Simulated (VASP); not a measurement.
# CsMg3 (Pmm2) in VASP: further runs

The runs below take CsMg3 through single point, with PBE.

All numbers are computed with VASP 6.6.1; they aren't measurements. Logs are shortened: lines on timing, memory, paths and dates and some standing lists are left out, and cuts for length are marked.

### Step 1. The undisturbed crystal

It takes space group Pmm2 (No. 25, orthorhombic). The conventional cell has a = 3.753 Å, b = 4.901 Å, c = 8.435 Å, α = 90.00°, β = 90.00°, γ = 90.00°. Around Cs (site symmetry mm2) lie 2 Cs at 3.75 Å and 6 Mg at 4.05 to 4.09 Å. Around Mg (site symmetry mm2) lie 6 Mg at 3.15 to 3.17 Å. Around Mg (site symmetry mm2) lie 4 Mg at 3.05 to 3.15 Å. Mg (site symmetry mm2) has 6 Mg at 3.05 to 3.17 Å as nearest neighbours.

The cell comes from a database or a generator and needn't be the stable form of this composition.

### Step 2. Single point, PBE, 35.74 Å³/atom (strain = -0.04)

The input, INCAR:

```
ALGO = Normal ; EDIFF = 1E-7
ENCUT = 520 ; GGA = PE
ISIF = 2 ; ISMEAR = -1
LASPH = True ; LCHARG = True
LELF = True ; LREAL = False
LVHAR = True ; LWAVE = False
NELM = 60 ; PREC = Accurate
SIGMA = 0.05
```

The input, KPOINTS:

```
k-points
0
Gamma
  5 5 3
```

The input, POSCAR:

```
CsMg3
1.0
    3.6024998400      0.0000000000      0.0000000000
    0.0000000000      4.7047267200      0.0000000000
    0.0000000000      0.0000000000      8.4345170000
Cs Mg
1 3
Direct
    0.5000000000      0.0000000000      0.1375930000
    0.5000000000      0.5000000000      0.7490380000
    0.0000000000      0.5000000000      0.4491800000
    0.0000000000      0.0000000000      0.6641890000
```

Potentials or basis: VASP PAW PBE potentials, release 64 (Cs_sv, Mg).

Run with:

```
> cat potpaw_PBE.64/Cs_sv/POTCAR potpaw_PBE.64/Mg/POTCAR > POTCAR
> mpirun -np 1 vasp_std > vasp.out
```

OUTCAR:

```text
EDIFF = 1E-7
   ENCUT = 520
   GGA = PE
   ISIF = 2
   ISMEAR = -1
   LASPH = True
   LREAL = False
   NELM = 60
   PREC = Accurate

 ion  position               nearest neighbor table
   1  0.500  0.000  0.138-
   2  0.500  0.500  0.749-   4 3.05   4 3.05   4 3.05   4 3.05   3 3.11   3 3.11
   3  0.000  0.500  0.449-   4 2.97   4 2.97   2 3.11   2 3.11
   4  0.000  0.000  0.664-   3 2.97   3 2.97   2 3.05   2 3.05   2 3.05   2 3.05

  LATTYP: Found a simple orthorhombic cell.
 ALAT       =     3.6024998400
 B/A-ratio  =     1.3059616735
 C/A-ratio  =     2.3412955932

  Lattice vectors:

 A1 = (   3.6024998400,   0.0000000000,   0.0000000000)
 A2 = (   0.0000000000,   4.7047267200,   0.0000000000)
 A3 = (   0.0000000000,   0.0000000000,   8.4345170000)

Analysis of symmetry for initial positions (statically):
=====================================================================
 Subroutine PRICEL returns:
 Original cell was already a primitive cell.

 Routine SETGRP: Setting up the symmetry group for a
 simple orthorhombic supercell.

 Subroutine GETGRP returns: Found  4 space group operations
 (whereof  4 operations were pure point group operations)
 out of a pool of  8 trial point group operations.

The static configuration has the point symmetry C_2v.

Analysis of symmetry for dynamics (positions and initial velocities):
=====================================================================
 Subroutine PRICEL returns:
 Original cell was already a primitive cell.

 Routine SETGRP: Setting up the symmetry group for a
 simple orthorhombic supercell.

 Subroutine GETGRP returns: Found  4 space group operations
 (whereof  4 operations were pure point group operations)
 out of a pool of  8 trial point group operations.

The dynamic configuration has the point symmetry C_2v.

 Subroutine INISYM returns: Found  4 space group operations
 (whereof  4 operations are pure point group operations),
 and found     1 'primitive' translations

----------------------------------------------------------------------------------------

                                     Primitive cell

  volume of cell :     142.9547

  direct lattice vectors                    reciprocal lattice vectors
     3.602499840  0.000000000  0.000000000     0.277585023  0.000000000  0.000000000
     0.000000000  4.704726720  0.000000000     0.000000000  0.212552197  0.000000000
     0.000000000  0.000000000  8.434517000     0.000000000  0.000000000  0.118560434

  length of vectors
     3.602499840  4.704726720  8.434517000     0.277585023  0.212552197  0.118560434

  position of ions in fractional coordinates (direct lattice)
     0.500000000  0.000000000  0.137593000
     0.500000000  0.500000000  0.749038000
     0.000000000  0.500000000  0.449180000
     0.000000000  0.000000000  0.664189000

  ion indices of the primitive-cell ions
   primitive index   ion index
                 1           1
                 2           2
                 3           3
                 4           4

----------------------------------------------------------------------------------------

 KPOINTS: k-points

Automatic generation of k-mesh.
 Grid dimensions read from file:
 generate k-points for:    5    5    3

 Generating k-lattice:

  Cartesian coordinates                     Fractional coordinates (reciprocal lattice)
     0.055517005  0.000000000  0.000000000     0.200000000  0.000000000  0.000000000
     0.000000000  0.042510439  0.000000000     0.000000000  0.200000000  0.000000000
     0.000000000  0.000000000  0.039520145     0.000000000  0.000000000  0.333333333

  Length of vectors
     0.055517005  0.042510439  0.039520145

  Shift w.r.t. Gamma in fractional coordinates (k-lattice)
     0.000000000  0.000000000  0.000000000

 Subroutine IBZKPT returns following result:
 ===========================================

 Found     18 irreducible k-points:

 Following reciprocal coordinates:
            Coordinates               Weight
  0.000000  0.000000  0.000000      1.000000
  0.200000  0.000000  0.000000      2.000000
  0.400000  0.000000  0.000000      2.000000
  0.000000  0.200000  0.000000      2.000000
  0.200000  0.200000  0.000000      4.000000
  0.400000  0.200000  0.000000      4.000000
[... 10 lines left out ...]
  0.200000  0.400000  0.333333      8.000000
  0.400000  0.400000  0.333333      8.000000
   k-points           NKPTS =     18   k-points in BZ     NKDIM =     18   number of bands    NBANDS=     11
   number of dos      NEDOS =    301   number of ions     NIONS =      4
   total plane-waves  NPLWV =  64512
   dimension x,y,z NGX =    28 NGY =   36 NGZ =   64
   dimension x,y,z NGXF=    56 NGYF=   72 NGZF=  128
   ions per type =               1   3
   NGX,Y,Z   is equivalent  to a cutoff of  12.92, 12.72, 12.61 a.u.
   NGXF,Y,Z  is equivalent  to a cutoff of  25.84, 25.44, 25.23 a.u.
 SYSTEM =  unknown system
   PREC   = accura    normal or accurate (medium, high low for compatibility)
   ISTART =      0    job   : 0-new  1-cont  2-samecut
   ICHARG =      2    charge: 1-file 2-atom 10-const
   ISPIN  =      1    spin polarized calculation?
   LNONCOLLINEAR =      F non collinear calculations
   LSORBIT =      F    spin-orbit coupling
   LASPH  =      T    aspherical Exc in radial PAW
   ENCUT  =  520.0 eV  38.22 Ry    6.18 a.u.   6.70  8.75 15.68*2*pi/ulx,y,z
   NELM   =     60;   NELMIN=  2; NELMDL= -5     # of ELM steps
   EDIFF  = 0.1E-06   stopping-criterion for ELM
   LREAL  =      F    real-space projection
   EDIFFG = 0.1E-05   stopping-criterion for IOM
   NSW    =      0    number of steps for IOM
   IBRION =     -1    ionic relax: 0-MD 1-quasi-New 2-CG
   NFREE  =      0    steps in history (QN), initial steepest desc. (CG)
   ISIF   =      2    stress and relaxation
   ISYM   =      2    0-nonsym 1-usesym 2-fastsym
   POTIM  = 0.5000    time-step for ionic-motion
   TEBEG  =    0.0;   TEEND  =   0.0 temperature during run
   PSTRESS=    0.0 pullay stress
   NELECT =      15.0000    total number of electrons
   NUPDOWN=      -1.0000    fix difference up-down
   EMIN   =  10.00;   EMAX   =-10.00  energy-range for DOS
   EFERMI =   0.00;   METHOD = LEGACY
   ISMEAR =    -1;   SIGMA  =   0.05  broadening in eV -4-tet -1-fermi 0-gaus
   EFERMI_NEDOS =   21; number of points for ismear=-14 and -15
   IALGO  =     38    algorithm
   IMIX   =      4    mixing-type and parameters
     AMIX     =   0.40;   BMIX     =  1.00
     AMIX_MAG =   1.60;   BMIX_MAG =  1.00
  volume/ion in A,a.u.               =      35.74       241.18
  Fermi-wavevector in a.u.,A,eV,Ry     =   0.772157  1.459166  8.112157  0.596227
  Thomas-Fermi vector in A             =   1.873729
   LORBIT       =      0    0 simple, 1 ext, 2 COOP (PROOUT), +10 PAW based schemes
   GGA     = PE    functional components
   LHFCALC =     F    Hartree Fock is set to
   AEXX    =    0.0000 exact exchange contribution
   IVDW    =     0    specifies the selected vdW correction
   LEPSILON=     F    determine dielectric tensor
   LRPA    =     F    only Hartree local field effects (RPA)
 non-spin polarized calculation
  energy-cutoff  :      520.00
  volume of cell :      142.95
 maximum number of plane-waves:      3878
 NGX is ok and might be reduce to    28
   NGX = 13   NGY = 17   NGZ = 31

 number of electron      15.0000001 magnetization

 Free energy of the ion-electron system (eV)
  ---------------------------------------------------
  ext. energy  EPLUGINS =         0.00000000
  ---------------------------------------------------
  free energy    TOTEN  =        -4.37829235 eV

  energy without entropy =       -4.35745057  energy(sigma->0) =       -4.36787146

 E-fermi :   1.9682     XC(G=0):  -7.6441

 val. band max:        1.8131189981   @ k =   0.0000   0.2000   0.3333
 cond. band min:       1.9783352494   @ k =   0.2000   0.0000   0.3333
 fundamental gap:      0.1652162513
 Fermi energy:         1.9682025819

 k-point     1 :       0.0000    0.0000    0.0000
  band No.  band energies     occupation
      1     -21.4326      2.00000
      2      -8.2691      2.00000
      3      -8.1254      2.00000
      4      -7.2714      2.00000
      5      -3.8945      2.00000
      6      -0.5284      2.00000
      7       0.6137      2.00000
      8       2.1984      0.01984
      9       3.0003      0.00000
     10       3.8042      0.00000
     11       4.1342      0.00000

 k-point     2 :       0.2000    0.0000    0.0000
  band No.  band energies     occupation
      1     -21.3419      2.00000
      2      -8.1524      2.00000
      3      -8.0942      2.00000
      4      -8.0256      2.00000
      5      -3.4269      2.00000
      6      -0.1713      2.00000
      7       1.1619      2.00000
      8       2.5972      0.00001
      9       3.1350      0.00000
     10       3.5238      0.00000
     11       4.5228      0.00000

 k-point     3 :       0.4000    0.0000    0.0000
  band No.  band energies     occupation
      1     -21.1875      2.00000
      2      -9.1731      2.00000
      3      -7.9440      2.00000
      4      -7.8546      2.00000
      5      -2.0664      2.00000
      6       0.1855      2.00000
      7       0.7567      2.00000
      8       2.5266      0.00003
      9       2.8225      0.00000
     10       3.6774      0.00000
     11       4.4825      0.00000

 k-point     4 :       0.0000    0.2000    0.0000
  band No.  band energies     occupation
      1     -21.4269      2.00000
      2      -8.2569      2.00000
      3      -8.2446      2.00000
      4      -7.2651      2.00000
      5      -3.6192      2.00000
      6      -0.4161      2.00000
      7       0.4131      2.00000
      8       1.0654      2.00000
      9       2.8497      0.00000
     10       3.7873      0.00000
     11       4.2571      0.00000

 k-point     5 :       0.2000    0.2000    0.0000
  band No.  band energies     occupation
      1     -21.3364      2.00000
      2      -8.1510      2.00000
      3      -8.1305      2.00000
      4      -8.0785      2.00000
      5      -3.1566      2.00000
      6      -0.0440      2.00000
      7       0.8367      2.00000
      8       1.5571      1.99946
      9       3.1367      0.00000
     10       3.5436      0.00000
     11       4.5700      0.00000
[... 127 lines left out ...]
 k-point    15 :       0.4000    0.2000    0.3333
  band No.  band energies     occupation
      1     -21.1824      2.00000
      2      -9.1566      2.00000
      3      -7.9560      2.00000
      4      -7.9306      2.00000
      5      -1.7836      2.00000
      6       0.4110      2.00000
      7       0.9169      2.00000
      8       2.0197      0.52604
      9       2.6261      0.00000
     10       3.0252      0.00000
     11       3.7547      0.00000

 k-point    16 :       0.0000    0.4000    0.3333
  band No.  band energies     occupation
      1     -21.4176      2.00000
      2      -8.4462      2.00000
      3      -8.2156      2.00000
      4      -7.2548      2.00000
      5      -2.8277      2.00000
      6      -1.3323      2.00000
      7      -0.0466      2.00000
      8       1.3539      1.99999
      9       2.1583      0.04367
     10       3.6429      0.00000
     11       4.8092      0.00000

 k-point    17 :       0.2000    0.4000    0.3333
  band No.  band energies     occupation
      1     -21.3275      2.00000
      2      -8.3247      2.00000
      3      -8.1039      2.00000
      4      -8.0626      2.00000
      5      -2.3814      2.00000
      6      -0.8928      2.00000
      7       0.3497      2.00000
      8       1.7735      1.96006
      9       2.4398      0.00016
     10       4.0054      0.00000
     11       4.4942      0.00000

 k-point    18 :       0.4000    0.4000    0.3333
  band No.  band energies     occupation
      1     -21.1742      2.00000
      2      -9.1297      2.00000
      3      -8.1119      2.00000
      4      -7.9063      2.00000
      5      -1.0765      2.00000
      6       0.3798      2.00000
      7       1.1138      2.00000
      8       1.3095      2.00000
      9       2.2600      0.00582
     10       2.7447      0.00000
     11       3.1551      0.00000

------------------------ aborting loop because EDIFF is reached ----------------------------------------

  FORCE on cell =-STRESS in cart. coord.  units (eV):
  Direction    XX          YY          ZZ          XY          YZ          ZX
  --------------------------------------------------------------------------------------
  -------------------------------------------------------------------------------------
  Total        0.2257346      1.9201182      1.2032840      0.0000000      0.0000000      0.0000000
  in kB        2.5299396     21.5198851     13.4859065      0.0000000      0.0000000      0.0000000
  external PRESSURE =      12.5119104 kB  Pullay stress =       0.0000000 kB

 VOLUME and BASIS-vectors are now :
 -----------------------------------------------------------------------------
  energy-cutoff  :      520.00
  volume of cell :      142.95
      direct lattice vectors                 reciprocal lattice vectors
     3.602499840  0.000000000  0.000000000     0.277585023  0.000000000  0.000000000
     0.000000000  4.704726720  0.000000000     0.000000000  0.212552197  0.000000000
     0.000000000  0.000000000  8.434517000     0.000000000  0.000000000  0.118560434

 POSITION                                       TOTAL-FORCE (eV/Angst)
 -----------------------------------------------------------------------------------
      1.80125      0.00000      1.16053         0.000000      0.000000     -0.060441
      1.80125      2.35236      6.31777         0.000000      0.000000      0.130324
      0.00000      2.35236      3.78862         0.000000      0.000000     -0.194353
      0.00000      0.00000      5.60211         0.000000      0.000000      0.124470
 -----------------------------------------------------------------------------------
    total drift:                                0.000000      0.000000      0.000216

  FREE ENERGIE OF THE ION-ELECTRON SYSTEM (eV)
  ---------------------------------------------------
  free  energy   TOTEN  =        -4.3782923453 eV

  energy  without entropy=       -4.3574505739  energy(sigma->0) =       -4.36787146
```

Wall time 29 s (1 thread of Intel Xeon Platinum 8259CL at 2.50GHz (Skylake/Cascade Lake), shared host); peak memory 0.25 GiB.

Results:

```
Free energy            : -4.3783 eV
Pressure               : 1.3 GPa
Largest force          : 0.194 eV/Å
Band gap on the k mesh : none (metal or under the smearing width)
```

### Step 3. Single point, PBE, 37.24 Å³/atom (strain = -0.02)

INCAR is that of step 2.

KPOINTS is that of step 2.

Edit POSCAR of step 2 so:

```diff
@@ -2,4 +2,4 @@
 1.0
-    3.6024998400      0.0000000000      0.0000000000
-    0.0000000000      4.7047267200      0.0000000000
+    3.6775519200      0.0000000000      0.0000000000
+    0.0000000000      4.8027418600      0.0000000000
     0.0000000000      0.0000000000      8.4345170000
```

Potentials or basis: VASP PAW PBE potentials, release 64 (Cs_sv, Mg).

Run with:

```
> cat potpaw_PBE.64/Cs_sv/POTCAR potpaw_PBE.64/Mg/POTCAR > POTCAR
> mpirun -np 1 vasp_std > vasp.out
```

Wall time 28 s (1 thread of Intel Xeon Platinum 8259CL at 2.50GHz (Skylake/Cascade Lake), shared host); peak memory 0.25 GiB.

Results (log left out):

```
Free energy            : -4.4088 eV
Pressure               : 0.5 GPa
Largest force          : 0.108 eV/Å
Band gap on the k mesh : none (metal or under the smearing width)
```

### Step 4. The reference run

An earlier run on the cell as given: functional PBE; potentials or basis VASP PAW PBE potentials, release 64 (Cs_sv, Mg); cutoff 520 eV; k mesh 7 × 6 × 3; occupations fermi-dirac, width 0.05 eV; no spin polarisation.

- Pressure: 0.0 GPa
- Largest force: 0.075 eV/Å
- Band gap on the k mesh: none (metal or under the smearing width)
